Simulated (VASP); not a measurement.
# NiAsRh (P4/nmm) in VASP: further runs

Runs on NiAsRh. Level: r2SCAN. Tasks: single point.

All numbers are computed with VASP 6.6.1; they aren't measurements. Logs are shortened: lines on timing, memory, paths and dates and some standing lists are left out, and cuts for length are marked.

**1. The cell of the first run**

It takes space group P4/nmm (No. 129, tetragonal). The conventional cell has a = 3.572 Å, b = 3.572 Å, c = 6.093 Å, α = 90.00°, β = 90.00°, γ = 90.00°. Ni (site symmetry -4m2) has 4 As at 2.35 Å and 4 Ni at 2.53 Å and 4 Rh at 2.84 Å within 3.1 Å. As (site symmetry 4mm) has 4 Ni at 2.35 Å and 5 Rh at 2.36 to 2.61 Å within 3.1 Å. Rh (site symmetry 4mm) has 5 As at 2.36 to 2.61 Å and 4 Ni at 2.84 Å and 4 Rh at 3.04 Å within 3.1 Å.

**2. Single point, r2SCAN**

File POSCAR:

```
NiAsRh
1.0
    3.5720763877      0.0000000000      0.0000000000
    0.0000000000      3.5720763877      0.0000000000
    0.0000000000      0.0000000000      6.0934558698
Ni As Rh
2 2 2
Direct
    0.0000000000      0.0000000000      0.0000000000
    0.5000000000      0.5000000000      0.0000000000
    0.0000000000      0.5000000000      0.2508745531
    0.5000000000      0.0000000000      0.7491254469
    0.0000000000      0.5000000000      0.6384417703
    0.5000000000      0.0000000000      0.3615582297
```

File INCAR.step1:

```
SYSTEM = NiAsRh
PREC = Accurate ; ENCUT = 520
ISMEAR = 0 ; SIGMA = 0.1
LREAL = .False. ; LASPH = .True.
NELM = 100 ; NBANDS = 39
GGA = PE ; ALGO = Normal
EDIFF = 1E-4 ; LWAVE = .True.
LCHARG = .False.
```

File INCAR.step2:

```
SYSTEM = NiAsRh
PREC = Accurate ; ENCUT = 520
EDIFF = 1E-6 ; ISMEAR = 0
SIGMA = 0.1 ; LREAL = .False.
LASPH = .True. ; NELM = 100
ALGO = Normal ; ISIF = 2
LWAVE = .False. ; LCHARG = .False.
METAGGA = R2SCAN ; LMIXTAU = .True.
NBANDS = 39 ; ISTART = 1
```

File KPOINTS:

```
regular mesh
0
Gamma
  10 10 6
  0 0 0
```

Potentials or basis: VASP PAW PBE potentials, release 64 (Ni, As, Rh_pv).

Run with:

```sh
$ cat potpaw_PBE.64/Ni/POTCAR potpaw_PBE.64/As/POTCAR potpaw_PBE.64/Rh_pv/POTCAR > POTCAR
$ cp INCAR.step1 INCAR
$ mpirun -np 1 vasp_std > vasp.out
$ cp INCAR.step2 INCAR
$ mpirun -np 1 vasp_std > vasp.out
```

OUTCAR:

```text
SYSTEM = NiAsRh
   PREC = Accurate
   ENCUT = 520
   EDIFF = 1E-6
   ISMEAR = 0
   LREAL = .False.
   LASPH = .True.
   NELM = 100
   ISIF = 2
   METAGGA = R2SCAN
   ISTART = 1

 ion  position               nearest neighbor table
   1  0.000  0.000  0.000-   3 2.35   4 2.35   3 2.35   4 2.35   2 2.53   2 2.53   2 2.53   2 2.53
                             5 2.84   6 2.84   6 2.84   5 2.84
   2  0.500  0.500  0.000-   3 2.35   4 2.35   4 2.35   3 2.35   1 2.53   1 2.53   1 2.53   1 2.53
                             5 2.84   6 2.84   5 2.84   6 2.84
   3  0.000  0.500  0.251-   1 2.35   2 2.35   1 2.35   2 2.35   5 2.36   6 2.61   6 2.61   6 2.61
                             6 2.61
   4  0.500  0.000  0.749-   1 2.35   2 2.35   2 2.35   1 2.35   6 2.36   5 2.61   5 2.61   5 2.61
                             5 2.61
   5  0.000  0.500  0.638-   3 2.36   4 2.61   4 2.61   4 2.61   4 2.61   1 2.84   2 2.84   2 2.84
                             1 2.84   6 3.04   6 3.04   6 3.04   6 3.04
   6  0.500  0.000  0.362-   4 2.36   3 2.61   3 2.61   3 2.61   3 2.61   1 2.84   1 2.84   2 2.84
                             2 2.84   5 3.04   5 3.04   5 3.04   5 3.04

  LATTYP: Found a simple tetragonal cell.
 ALAT       =     3.5720763877
 C/A-ratio  =     1.7058582204

  Lattice vectors:

 A1 = (   3.5720763877,   0.0000000000,   0.0000000000)
 A2 = (   0.0000000000,   3.5720763877,   0.0000000000)
 A3 = (   0.0000000000,   0.0000000000,   6.0934558698)

Analysis of symmetry for initial positions (statically):
=====================================================================
 Subroutine PRICEL returns:
 Original cell was already a primitive cell.

 Routine SETGRP: Setting up the symmetry group for a
 simple tetragonal supercell.

 Subroutine GETGRP returns: Found 16 space group operations
 (whereof  8 operations were pure point group operations)
 out of a pool of 16 trial point group operations.

The static configuration has the point symmetry D_2d.
 The point group associated with its full space group is D_4h.

Analysis of symmetry for dynamics (positions and initial velocities):
=====================================================================
 Subroutine PRICEL returns:
 Original cell was already a primitive cell.

 Routine SETGRP: Setting up the symmetry group for a
 simple tetragonal supercell.

 Subroutine GETGRP returns: Found 16 space group operations
 (whereof  8 operations were pure point group operations)
 out of a pool of 16 trial point group operations.

The dynamic configuration has the point symmetry D_2d.
 The point group associated with its full space group is D_4h.

 Subroutine INISYM returns: Found 16 space group operations
 (whereof  8 operations are pure point group operations),
 and found     1 'primitive' translations

----------------------------------------------------------------------------------------

                                     Primitive cell

  volume of cell :      77.7508

  direct lattice vectors                    reciprocal lattice vectors
     3.572076388  0.000000000  0.000000000     0.279949220  0.000000000  0.000000000
     0.000000000  3.572076388  0.000000000     0.000000000  0.279949220  0.000000000
     0.000000000  0.000000000  6.093455870     0.000000000  0.000000000  0.164110485

  length of vectors
     3.572076388  3.572076388  6.093455870     0.279949220  0.279949220  0.164110485

  position of ions in fractional coordinates (direct lattice)
     0.000000000  0.000000000  0.000000000
     0.500000000  0.500000000  0.000000000
     0.000000000  0.500000000  0.250874553
     0.500000000  0.000000000  0.749125447
     0.000000000  0.500000000  0.638441770
     0.500000000  0.000000000  0.361558230

  ion indices of the primitive-cell ions
   primitive index   ion index
                 1           1
                 2           2
                 3           3
                 4           4
                 5           5
                 6           6

----------------------------------------------------------------------------------------

 KPOINTS: regular mesh

Automatic generation of k-mesh.
 Grid dimensions read from file:
 generate k-points for:   10   10    6

 Generating k-lattice:

  Cartesian coordinates                     Fractional coordinates (reciprocal lattice)
     0.027994922  0.000000000  0.000000000     0.100000000  0.000000000  0.000000000
     0.000000000  0.027994922  0.000000000     0.000000000  0.100000000  0.000000000
     0.000000000  0.000000000  0.027351748     0.000000000  0.000000000  0.166666667

  Length of vectors
     0.027994922  0.027994922  0.027351748

  Shift w.r.t. Gamma in fractional coordinates (k-lattice)
     0.000000000  0.000000000  0.000000000

 Subroutine IBZKPT returns following result:
 ===========================================

 Found     84 irreducible k-points:

 Following reciprocal coordinates:
            Coordinates               Weight
  0.000000  0.000000  0.000000      1.000000
  0.100000  0.000000  0.000000      4.000000
  0.200000  0.000000  0.000000      4.000000
  0.300000  0.000000  0.000000      4.000000
  0.400000  0.000000  0.000000      4.000000
  0.500000  0.000000  0.000000      2.000000
[... 16 lines left out ...]
  0.100000  0.000000  0.166667      8.000000
  0.200000  0.000000  0.166667      8.000000
 [... further k-points ...]
   k-points           NKPTS =     84   k-points in BZ     NKDIM =     84   number of bands    NBANDS=     39
   number of dos      NEDOS =    301   number of ions     NIONS =      6
   total plane-waves  NPLWV =  37632
   dimension x,y,z NGX =    28 NGY =   28 NGZ =   48
   dimension x,y,z NGXF=    56 NGYF=   56 NGZF=   96
   ions per type =               2   2   2
   NGX,Y,Z   is equivalent  to a cutoff of  13.03, 13.03, 13.10 a.u.
   NGXF,Y,Z  is equivalent  to a cutoff of  26.06, 26.06, 26.19 a.u.
 SYSTEM =  NiAsRh
   PREC   = accura    normal or accurate (medium, high low for compatibility)
   ISTART =      1    job   : 0-new  1-cont  2-samecut
   ICHARG =      0    charge: 1-file 2-atom 10-const
   ISPIN  =      1    spin polarized calculation?
   LNONCOLLINEAR =      F non collinear calculations
   LSORBIT =      F    spin-orbit coupling
   LASPH  =      T    aspherical Exc in radial PAW
   ENCUT  =  520.0 eV  38.22 Ry    6.18 a.u.   6.64  6.64 11.33*2*pi/ulx,y,z
   NELM   =    100;   NELMIN=  2; NELMDL=  0     # of ELM steps
   EDIFF  = 0.1E-05   stopping-criterion for ELM
   LREAL  =      F    real-space projection
   EDIFFG = 0.1E-04   stopping-criterion for IOM
   NSW    =      0    number of steps for IOM
   IBRION =     -1    ionic relax: 0-MD 1-quasi-New 2-CG
   NFREE  =      0    steps in history (QN), initial steepest desc. (CG)
   ISIF   =      2    stress and relaxation
   ISYM   =      2    0-nonsym 1-usesym 2-fastsym
   POTIM  = 0.5000    time-step for ionic-motion
   TEBEG  =    0.0;   TEEND  =   0.0 temperature during run
   PSTRESS=    0.0 pullay stress
   NELECT =      60.0000    total number of electrons
   NUPDOWN=      -1.0000    fix difference up-down
   EMIN   =  10.00;   EMAX   =-10.00  energy-range for DOS
   EFERMI =   0.00;   METHOD = LEGACY
   ISMEAR =     0;   SIGMA  =   0.10  broadening in eV -4-tet -1-fermi 0-gaus
   EFERMI_NEDOS =   21; number of points for ismear=-14 and -15
   IALGO  =     38    algorithm
   IMIX   =      4    mixing-type and parameters
     AMIX     =   0.40;   BMIX     =  1.00
     AMIX_MAG =   1.60;   BMIX_MAG =  1.00
  volume/ion in A,a.u.               =      12.96        87.45
  Fermi-wavevector in a.u.,A,eV,Ry     =   1.501609  2.837630 30.678820  2.254830
  Thomas-Fermi vector in A             =   2.612957
   LORBIT       =      0    0 simple, 1 ext, 2 COOP (PROOUT), +10 PAW based schemes
   METAGGA = R2SCAN    functional components
   LHFCALC =     F    Hartree Fock is set to
   AEXX    =    0.0000 exact exchange contribution
   IVDW    =     0    specifies the selected vdW correction
   LEPSILON=     F    determine dielectric tensor
   LRPA    =     F    only Hartree local field effects (RPA)
 non-spin polarized calculation
 Gauss-broadening in eV      SIGMA  =   0.10
  energy-cutoff  :      520.00
  volume of cell :       77.75
 maximum number of plane-waves:      2116
 NGX is ok and might be reduce to    28
   NGX = 13   NGY = 13   NGZ = 23

 number of electron      60.0000026 magnetization

 Free energy of the ion-electron system (eV)
  ---------------------------------------------------
  ext. energy  EPLUGINS =         0.00000000
  ---------------------------------------------------
  free energy    TOTEN  =      -104.19125306 eV

  energy without entropy =     -104.18853892  energy(sigma->0) =     -104.18989599

 E-fermi :  10.5229     XC(G=0): -13.9146

 val. band max:       10.4807427664   @ k =   0.1000   0.0000   0.1667
 cond. band min:      10.5436502493   @ k =   0.2000   0.1000   0.5000
 fundamental gap:      0.0629074828
 Fermi energy:        10.5229462790

 k-point     1 :       0.0000    0.0000    0.0000
  band No.  band energies     occupation
      1     -37.4422      2.00000
      2     -37.3869      2.00000
      3     -37.2476      2.00000
      4     -37.2476      2.00000
      5     -37.1769      2.00000
      6     -37.1769      2.00000
[... 31 lines left out ...]
     38      17.6340      0.00000
     39      17.6847      0.00000

 k-point     2 :       0.1000    0.0000    0.0000
  band No.  band energies     occupation
      1     -37.4415      2.00000
      2     -37.3897      2.00000
      3     -37.2463      2.00000
      4     -37.2457      2.00000
      5     -37.1797      2.00000
      6     -37.1783      2.00000
[... 913 lines left out ...]
     38      17.8748      0.00000
     39      18.1864      0.00000

 k-point    24 :       0.2000    0.0000    0.1667
  band No.  band energies     occupation
      1     -37.4393      2.00000
      2     -37.3969      2.00000
      3     -37.2424      2.00000
      4     -37.2400      2.00000
      5     -37.1875      2.00000
      6     -37.1827      2.00000
[... 31 lines left out ...]
     38      18.4250      0.00000
     39      18.4755      0.00000

 [... further k-points ...]

------------------------ aborting loop because EDIFF is reached ----------------------------------------

  FORCE on cell =-STRESS in cart. coord.  units (eV):
  Direction    XX          YY          ZZ          XY          YZ          ZX
  --------------------------------------------------------------------------------------
  -------------------------------------------------------------------------------------
  Total        1.1635696      1.1635696      1.2011115      0.0000000      0.0000000      0.0000000
  in kB       23.9771641     23.9771641     24.7507723      0.0000000      0.0000000      0.0000000
  external PRESSURE =      24.2350335 kB  Pullay stress =       0.0000000 kB

 VOLUME and BASIS-vectors are now :
 -----------------------------------------------------------------------------
  energy-cutoff  :      520.00
  volume of cell :       77.75
      direct lattice vectors                 reciprocal lattice vectors
     3.572076388  0.000000000  0.000000000     0.279949220  0.000000000  0.000000000
     0.000000000  3.572076388  0.000000000     0.000000000  0.279949220  0.000000000
     0.000000000  0.000000000  6.093455870     0.000000000  0.000000000  0.164110485

 POSITION                                       TOTAL-FORCE (eV/Angst)
 -----------------------------------------------------------------------------------
      0.00000      0.00000      0.00000         0.000000     -0.000000      0.000000
      1.78604      1.78604      0.00000         0.000000      0.000000      0.000000
      0.00000      1.78604      1.52869         0.000000      0.000000     -0.004438
      1.78604      0.00000      4.56476         0.000000      0.000000      0.004438
      0.00000      1.78604      3.89032        -0.000000      0.000000     -0.002881
      1.78604      0.00000      2.20314         0.000000      0.000000      0.002881
 -----------------------------------------------------------------------------------
    total drift:                                0.000000      0.000000      0.000000

  FREE ENERGIE OF THE ION-ELECTRON SYSTEM (eV)
  ---------------------------------------------------
  free  energy   TOTEN  =      -104.1912530600 eV

  energy  without entropy=     -104.1885389234  energy(sigma->0) =     -104.18989599
```

Wall time 6.6 min (1 thread of Intel Xeon 6975P-C (Granite Rapids), shared host); peak memory 0.37 GiB.

Results:

| Property | Result |
| --- | --- |
| Free energy | -104.1913 eV |
| Pressure | 2.4 GPa |
| Largest force | 0.004 eV/Å |
| Band gap on the k mesh | zero (bands 30 and 31 overlap by 1.52 eV) |

Forces on the atoms (eV/Å):
```
Ni   0.000  0.000  0.000
Ni   0.000  0.000  0.000
As   0.000  0.000 -0.004
As   0.000  0.000  0.004
Rh   0.000  0.000 -0.003
Rh   0.000  0.000  0.003
```

Caveat: the PAW data sets were made with another functional, which shifts forces and pressure a little. Spin polarisation is off, so any magnetic state and its effect on volume and gap are missing.

**3. Single point, r2SCAN**

This run uses another cell than the first one, of 13.08 Å³/atom.

File POSCAR:

```
NiAsRh
1.0
    3.5853441470      0.0000000000      0.0000000000
    0.0000000000      3.5853441470      0.0000000000
    0.0000000000      0.0000000000      6.1059977271
Ni As Rh
2 2 2
Direct
    0.0000000000      0.0000000000      0.0000000000
    0.5000000000      0.5000000000      0.0000000000
    0.0000000000      0.5000000000      0.2507512370
    0.5000000000      0.0000000000      0.7492487630
    0.0000000000      0.5000000000      0.6382767329
    0.5000000000      0.0000000000      0.3617232671
```

File INCAR.step1:

```
PREC     = Accurate       # precision mode
ENCUT    = 520            # plane-wave cutoff, eV
ISMEAR   = 0              # smearing method
SIGMA    = 0.1            # smearing width, eV
LREAL    = F              # projectors in reciprocal space
LASPH    = T              # aspherical terms in the spheres
NELM     = 100            # most SCF steps
NBANDS   = 39             # bands
GGA      = PE             # functional
ALGO     = Normal         # electronic algorithm
EDIFF    = 1E-4           # SCF threshold, eV
LWAVE    = T              # write WAVECAR
LCHARG   = F              # write CHGCAR
```

File INCAR.step2:

```
PREC     = Accurate       # precision mode
ENCUT    = 520            # plane-wave cutoff, eV
EDIFF    = 1E-6           # SCF threshold, eV
ISMEAR   = 0              # smearing method
SIGMA    = 0.1            # smearing width, eV
LREAL    = F              # projectors in reciprocal space
LASPH    = T              # aspherical terms in the spheres
NELM     = 100            # most SCF steps
ALGO     = Normal         # electronic algorithm
ISIF     = 2              # what is computed and relaxed
LWAVE    = F              # write WAVECAR
LCHARG   = F              # write CHGCAR
METAGGA  = R2SCAN         # meta-GGA
LMIXTAU  = T            
NBANDS   = 39             # bands
ISTART   = 1
```

File KPOINTS:

```
Automatic mesh
0
Gamma
  10 10 6
```

Potentials or basis: VASP PAW PBE potentials, release 64 (Ni, As, Rh_pv).

Run with:

```sh
$ cat potpaw_PBE.64/Ni/POTCAR potpaw_PBE.64/As/POTCAR potpaw_PBE.64/Rh_pv/POTCAR > POTCAR
$ cp INCAR.step1 INCAR
$ mpirun -np 1 vasp_std > vasp.out
$ cp INCAR.step2 INCAR
$ mpirun -np 1 vasp_std > vasp.out
```

Wall time 6 min (1 thread of Intel Xeon 6975P-C (Granite Rapids), shared host); peak memory 0.36 GiB.

It converged, with:

```yaml
Free_energy: -104.1979 eV
Pressure: 0.4 GPa
Largest_force: 0.004 eV/Å
Band_gap_on_the_k_mesh: zero (bands 30 and 31 overlap by 1.52 eV)
```

Forces in eV/Å, atoms in the order of the input:
```
Ni   0.000  0.000  0.000
Ni   0.000  0.000  0.000
As   0.000  0.000 -0.004
As   0.000  0.000  0.004
Rh   0.000  0.000 -0.002
Rh   0.000  0.000  0.002
```

Levels at points of the mesh, in eV from the Fermi level:
| k point | band 28 | band 29 | band 30 | band 31 | band 32 | band 33 |
| --- | --- | --- | --- | --- | --- | --- |
| (0.00, 0.00, 0.00) | -1.14 | -1.02 | -1.02 | -0.49 | 2.61 | 2.61 |
| (0.50, 0.00, 0.00) | -1.31 | -0.90 | -0.90 | 0.57 | 0.57 | 3.37 |
| (0.50, 0.50, 0.00) | -1.17 | -0.38 | -0.38 | 0.93 | 0.93 | 1.26 |
| (0.00, 0.00, 0.50) | -1.07 | -0.49 | 1.03 | 1.03 | 1.47 | 1.47 |
| (0.50, 0.00, 0.50) | -1.16 | -0.92 | -0.92 | 1.72 | 1.72 | 3.47 |
| (0.50, 0.50, 0.50) | -1.15 | -0.81 | -0.81 | 1.02 | 1.02 | 1.10 |

Caveat: the PAW data sets were made with another functional, which shifts forces and pressure a little. Spin polarisation is off, so any magnetic state and its effect on volume and gap are missing.
